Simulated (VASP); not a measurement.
# BaOsO3 (Pm-3m) in VASP: single point with PBEsol

Aim: the single point of BaOsO3 with PBEsol.

Program: VASP 6.6.1. These are calculated values, not measurements. Logs are shortened: lines on timing, memory, paths and dates and some standing lists are left out, and cuts for length are marked.

## 1. The cell of the first run

Symmetry: Pm-3m, No. 221, cubic system. The conventional cell has a = 3.984 Å, b = 3.984 Å, c = 3.984 Å, α = 90.00°, β = 90.00°, γ = 90.00°. Ba (site symmetry m-3m) has 12 O at 2.82 Å and 8 Os at 3.45 Å within 3.7 Å. Within 2.6 Å of Os (site symmetry m-3m) lie 6 O at 1.99 Å. Within 2.6 Å of O (site symmetry 4/mmm) lie 2 Os at 1.99 Å.

## 2. Single point, PBEsol

The input, INCAR:

```
PREC = Accurate
ENCUT = 1340
EDIFF = 1E-6
ISMEAR = 0
SIGMA = 0.1
LREAL = F
LASPH = T
NELM = 120
ALGO = Normal
ISIF = 2
LWAVE = F
LCHARG = F
GGA = PS
NBANDS = 30
GGA_COMPAT = F
```

The input, KPOINTS:

```
Automatic mesh
0
Gamma
  4 4 4
```

The input, POSCAR:

```
BaOsO3
1.0
    3.9843139619      0.0000000000      0.0000000000
    0.0000000000      3.9843139619      0.0000000000
    0.0000000000      0.0000000000      3.9843139619
Ba Os O
1 1 3
Direct
    0.0000000000      0.0000000000      0.0000000000
    0.5000000000      0.5000000000      0.5000000000
    0.0000000000      0.5000000000      0.5000000000
    0.5000000000      0.0000000000      0.5000000000
    0.5000000000      0.5000000000      0.0000000000
```

Potentials or basis: VASP PAW PBE potentials, release 64 (Ba_sv, Os_sv_GW, O_h).

Command:

```sh
$ cat potpaw_PBE.64/Ba_sv/POTCAR potpaw_PBE.64/Os_sv_GW/POTCAR potpaw_PBE.64/O_h/POTCAR > POTCAR
$ mpirun -np 1 vasp_std > vasp.out
```

OUTCAR:

```text
PREC = Accurate
   ENCUT = 1340
   EDIFF = 1E-6
   ISMEAR = 0
   LREAL = F
   LASPH = T
   NELM = 120
   ISIF = 2
   GGA = PS

 ion  position               nearest neighbor table
   1  0.000  0.000  0.000-   3 2.82   4 2.82   5 2.82   3 2.82   4 2.82   3 2.82   5 2.82   3 2.82
                             4 2.82   5 2.82   4 2.82   5 2.82   2 3.45   2 3.45   2 3.45   2 3.45
   2  0.500  0.500  0.500-   3 1.99   4 1.99   5 1.99   5 1.99   4 1.99   3 1.99   1 3.45   1 3.45
                             1 3.45   1 3.45   1 3.45   1 3.45   1 3.45   1 3.45
   3  0.000  0.500  0.500-   2 1.99   2 1.99   1 2.82   1 2.82   1 2.82   1 2.82
   4  0.500  0.000  0.500-   2 1.99   2 1.99   1 2.82   1 2.82   1 2.82   1 2.82
   5  0.500  0.500  0.000-   2 1.99   2 1.99   1 2.82   1 2.82   1 2.82   1 2.82

  LATTYP: Found a simple cubic cell.
 ALAT       =     3.9843139619

  Lattice vectors:

 A1 = (   3.9843139619,   0.0000000000,   0.0000000000)
 A2 = (   0.0000000000,   3.9843139619,   0.0000000000)
 A3 = (   0.0000000000,   0.0000000000,   3.9843139619)

Analysis of symmetry for initial positions (statically):
=====================================================================
 Subroutine PRICEL returns:
 Original cell was already a primitive cell.

 Routine SETGRP: Setting up the symmetry group for a
 simple cubic supercell.

 Subroutine GETGRP returns: Found 48 space group operations
 (whereof 48 operations were pure point group operations)
 out of a pool of 48 trial point group operations.

The static configuration has the point symmetry O_h .

Analysis of symmetry for dynamics (positions and initial velocities):
=====================================================================
 Subroutine PRICEL returns:
 Original cell was already a primitive cell.

 Routine SETGRP: Setting up the symmetry group for a
 simple cubic supercell.

 Subroutine GETGRP returns: Found 48 space group operations
 (whereof 48 operations were pure point group operations)
 out of a pool of 48 trial point group operations.

The dynamic configuration has the point symmetry O_h .

 Subroutine INISYM returns: Found 48 space group operations
 (whereof 48 operations are pure point group operations),
 and found     1 'primitive' translations

----------------------------------------------------------------------------------------

                                     Primitive cell

  volume of cell :      63.2500

  direct lattice vectors                    reciprocal lattice vectors
     3.984313962  0.000000000  0.000000000     0.250984237  0.000000000  0.000000000
     0.000000000  3.984313962  0.000000000     0.000000000  0.250984237  0.000000000
     0.000000000  0.000000000  3.984313962     0.000000000  0.000000000  0.250984237

  length of vectors
     3.984313962  3.984313962  3.984313962     0.250984237  0.250984237  0.250984237

  position of ions in fractional coordinates (direct lattice)
     0.000000000  0.000000000  0.000000000
     0.500000000  0.500000000  0.500000000
     0.000000000  0.500000000  0.500000000
     0.500000000  0.000000000  0.500000000
     0.500000000  0.500000000  0.000000000

  ion indices of the primitive-cell ions
   primitive index   ion index
                 1           1
                 2           2
                 3           3
                 4           4
                 5           5

----------------------------------------------------------------------------------------

 KPOINTS: Automatic mesh

Automatic generation of k-mesh.
 Grid dimensions read from file:
 generate k-points for:    4    4    4

 Generating k-lattice:

  Cartesian coordinates                     Fractional coordinates (reciprocal lattice)
     0.062746059  0.000000000  0.000000000     0.250000000  0.000000000  0.000000000
     0.000000000  0.062746059  0.000000000     0.000000000  0.250000000  0.000000000
     0.000000000  0.000000000  0.062746059     0.000000000  0.000000000  0.250000000

  Length of vectors
     0.062746059  0.062746059  0.062746059

  Shift w.r.t. Gamma in fractional coordinates (k-lattice)
     0.000000000  0.000000000  0.000000000

 Subroutine IBZKPT returns following result:
 ===========================================

 Found     10 irreducible k-points:

 Following reciprocal coordinates:
            Coordinates               Weight
  0.000000  0.000000  0.000000      1.000000
  0.250000  0.000000  0.000000      6.000000
  0.500000  0.000000  0.000000      3.000000
  0.250000  0.250000  0.000000     12.000000
  0.500000  0.250000  0.000000     12.000000
  0.500000  0.500000  0.000000      3.000000
  0.250000  0.250000  0.250000      8.000000
  0.500000  0.250000  0.250000     12.000000
  0.500000  0.500000  0.250000      6.000000
  0.500000  0.500000  0.500000      1.000000
   k-points           NKPTS =     10   k-points in BZ     NKDIM =     10   number of bands    NBANDS=     30
   number of dos      NEDOS =    301   number of ions     NIONS =      5
   total plane-waves  NPLWV = 110592
   dimension x,y,z NGX =    48 NGY =   48 NGZ =   48
   dimension x,y,z NGXF=    96 NGYF=   96 NGZF=   96
   ions per type =               1   1   3
   NGX,Y,Z   is equivalent  to a cutoff of  20.03, 20.03, 20.03 a.u.
   NGXF,Y,Z  is equivalent  to a cutoff of  40.06, 40.06, 40.06 a.u.
 SYSTEM =  unknown system
   PREC   = accura    normal or accurate (medium, high low for compatibility)
   ISTART =      0    job   : 0-new  1-cont  2-samecut
   ICHARG =      2    charge: 1-file 2-atom 10-const
   ISPIN  =      1    spin polarized calculation?
   LNONCOLLINEAR =      F non collinear calculations
   LSORBIT =      F    spin-orbit coupling
   LASPH  =      T    aspherical Exc in radial PAW
   ENCUT  = 1340.0 eV  98.49 Ry    9.92 a.u.  11.89 11.89 11.89*2*pi/ulx,y,z
   NELM   =    120;   NELMIN=  2; NELMDL= -5     # of ELM steps
   EDIFF  = 0.1E-05   stopping-criterion for ELM
   LREAL  =      F    real-space projection
[... 7 lines left out ...]
   TEBEG  =    0.0;   TEEND  =   0.0 temperature during run
   PSTRESS=    0.0 pullay stress
   NELECT =      44.0000    total number of electrons
   NUPDOWN=      -1.0000    fix difference up-down
   EMIN   =  10.00;   EMAX   =-10.00  energy-range for DOS
   EFERMI =   0.00;   METHOD = LEGACY
   ISMEAR =     0;   SIGMA  =   0.10  broadening in eV -4-tet -1-fermi 0-gaus
   EFERMI_NEDOS =   21; number of points for ismear=-14 and -15
   IALGO  =     38    algorithm
   IMIX   =      4    mixing-type and parameters
     AMIX     =   0.40;   BMIX     =  1.00
     AMIX_MAG =   1.60;   BMIX_MAG =  1.00
  volume/ion in A,a.u.               =      12.65        85.37
  Fermi-wavevector in a.u.,A,eV,Ry     =   1.450570  2.741181 28.628763  2.104155
  Thomas-Fermi vector in A             =   2.568167
   LORBIT       =      0    0 simple, 1 ext, 2 COOP (PROOUT), +10 PAW based schemes
   GGA     = PS    functional components
   LHFCALC =     F    Hartree Fock is set to
   AEXX    =    0.0000 exact exchange contribution
   IVDW    =     0    specifies the selected vdW correction
   LEPSILON=     F    determine dielectric tensor
   LRPA    =     F    only Hartree local field effects (RPA)
 non-spin polarized calculation
 Gauss-broadening in eV      SIGMA  =   0.10
  energy-cutoff  :     1340.00
  volume of cell :       63.25
 maximum number of plane-waves:      7088
 NGX is ok and might be reduce to    48
   NGX = 23   NGY = 23   NGZ = 23

 number of electron      44.0000002 magnetization

 Free energy of the ion-electron system (eV)
  ---------------------------------------------------
  ext. energy  EPLUGINS =         0.00000000
  ---------------------------------------------------
  free energy    TOTEN  =       -39.88027770 eV

  energy without entropy =      -39.86040197  energy(sigma->0) =      -39.87033984

 E-fermi :   7.3710     XC(G=0): -12.0579

 val. band max:        7.3286906519   @ k =   0.5000   0.0000   0.0000
 cond. band min:       7.4634929492   @ k =   0.5000   0.2500   0.0000
 fundamental gap:      0.1348022974
 Fermi energy:         7.3709999740

 k-point     1 :       0.0000    0.0000    0.0000
  band No.  band energies     occupation
      1     -80.4816      2.00000
      2     -39.8396      2.00000
      3     -39.8396      2.00000
      4     -39.8396      2.00000
      5     -19.9277      2.00000
      6     -12.8894      2.00000
[... 22 lines left out ...]
     29      13.5868      0.00000
     30      13.5868      0.00000

 k-point     2 :       0.2500    0.0000    0.0000
  band No.  band energies     occupation
      1     -80.4815      2.00000
      2     -39.8478      2.00000
      3     -39.8392      2.00000
      4     -39.8392      2.00000
      5     -19.8557      2.00000
      6     -12.9550      2.00000
[... 22 lines left out ...]
     29      13.2238      0.00000
     30      14.0496      0.00000

 k-point     3 :       0.5000    0.0000    0.0000
  band No.  band energies     occupation
      1     -80.4815      2.00000
      2     -39.8560      2.00000
      3     -39.8388      2.00000
      4     -39.8388      2.00000
      5     -19.7809      2.00000
      6     -13.1178      2.00000
[... 22 lines left out ...]
     29      14.3378      0.00000
     30      14.3378      0.00000

 k-point     4 :       0.2500    0.2500    0.0000
  band No.  band energies     occupation
      1     -80.4815      2.00000
      2     -39.8474      2.00000
      3     -39.8473      2.00000
      4     -39.8388      2.00000
      5     -19.7968      2.00000
      6     -12.8203      2.00000
[... 154 lines left out ...]
     29      13.3704      0.00000
     30      14.6263      0.00000

 k-point     9 :       0.5000    0.5000    0.2500
  band No.  band energies     occupation
      1     -80.4814      2.00000
      2     -39.8545      2.00000
      3     -39.8545      2.00000
      4     -39.8460      2.00000
      5     -19.6529      2.00000
      6     -12.1354      2.00000
[... 22 lines left out ...]
     29      13.8157      0.00000
     30      15.5163      0.00000

 k-point    10 :       0.5000    0.5000    0.5000
  band No.  band energies     occupation
      1     -80.4814      2.00000
      2     -39.8541      2.00000
      3     -39.8541      2.00000
      4     -39.8541      2.00000
      5     -19.6151      2.00000
      6     -11.6691      2.00000
[... 22 lines left out ...]
     29      15.1970      0.00000
     30      15.1970      0.00000

------------------------ aborting loop because EDIFF is reached ----------------------------------------

  FORCE on cell =-STRESS in cart. coord.  units (eV):
  Direction    XX          YY          ZZ          XY          YZ          ZX
  --------------------------------------------------------------------------------------
  -------------------------------------------------------------------------------------
  Total        0.6794849      0.6794849      0.6794849     -0.0000000     -0.0000000      0.0000000
  in kB       17.2119372     17.2119372     17.2119372     -0.0000000     -0.0000000      0.0000000
  external PRESSURE =      17.2119372 kB  Pullay stress =       0.0000000 kB

 VOLUME and BASIS-vectors are now :
 -----------------------------------------------------------------------------
  energy-cutoff  :     1340.00
  volume of cell :       63.25
      direct lattice vectors                 reciprocal lattice vectors
     3.984313962  0.000000000  0.000000000     0.250984237  0.000000000  0.000000000
     0.000000000  3.984313962  0.000000000     0.000000000  0.250984237  0.000000000
     0.000000000  0.000000000  3.984313962     0.000000000  0.000000000  0.250984237

 POSITION                                       TOTAL-FORCE (eV/Angst)
 -----------------------------------------------------------------------------------
      0.00000      0.00000      0.00000         0.000000      0.000000      0.000000
      1.99216      1.99216      1.99216         0.000000      0.000000      0.000000
      0.00000      1.99216      1.99216         0.000000      0.000000      0.000000
      1.99216      0.00000      1.99216         0.000000      0.000000      0.000000
      1.99216      1.99216      0.00000         0.000000      0.000000      0.000000
 -----------------------------------------------------------------------------------
    total drift:                                0.000000     -0.000000     -0.000000

  FREE ENERGIE OF THE ION-ELECTRON SYSTEM (eV)
  ---------------------------------------------------
  free  energy   TOTEN  =       -39.8802777012 eV

  energy  without entropy=      -39.8604019735  energy(sigma->0) =      -39.87033984
```

Run time: 44 s. Hardware: 1 thread of Intel Xeon 6975P-C (Granite Rapids), shared host; peak memory 0.38 GiB.

What came out:

```yaml
Free_energy: -39.8803 eV
Pressure: 1.7 GPa
Band_gap_on_the_k_mesh: zero (bands 22 and 23 overlap by 4.11 eV)
```

Caveat: the k points lie up to 0.39 Å⁻¹ apart, too coarse for converged energies and pressures of a metal; the PAW data sets were made with another functional, which shifts forces and pressure a little; spin-orbit coupling is left out, which moves the levels of the heavy elements.

The gap in the log of VASP goes by the Fermi energy; the results here count the filled bands.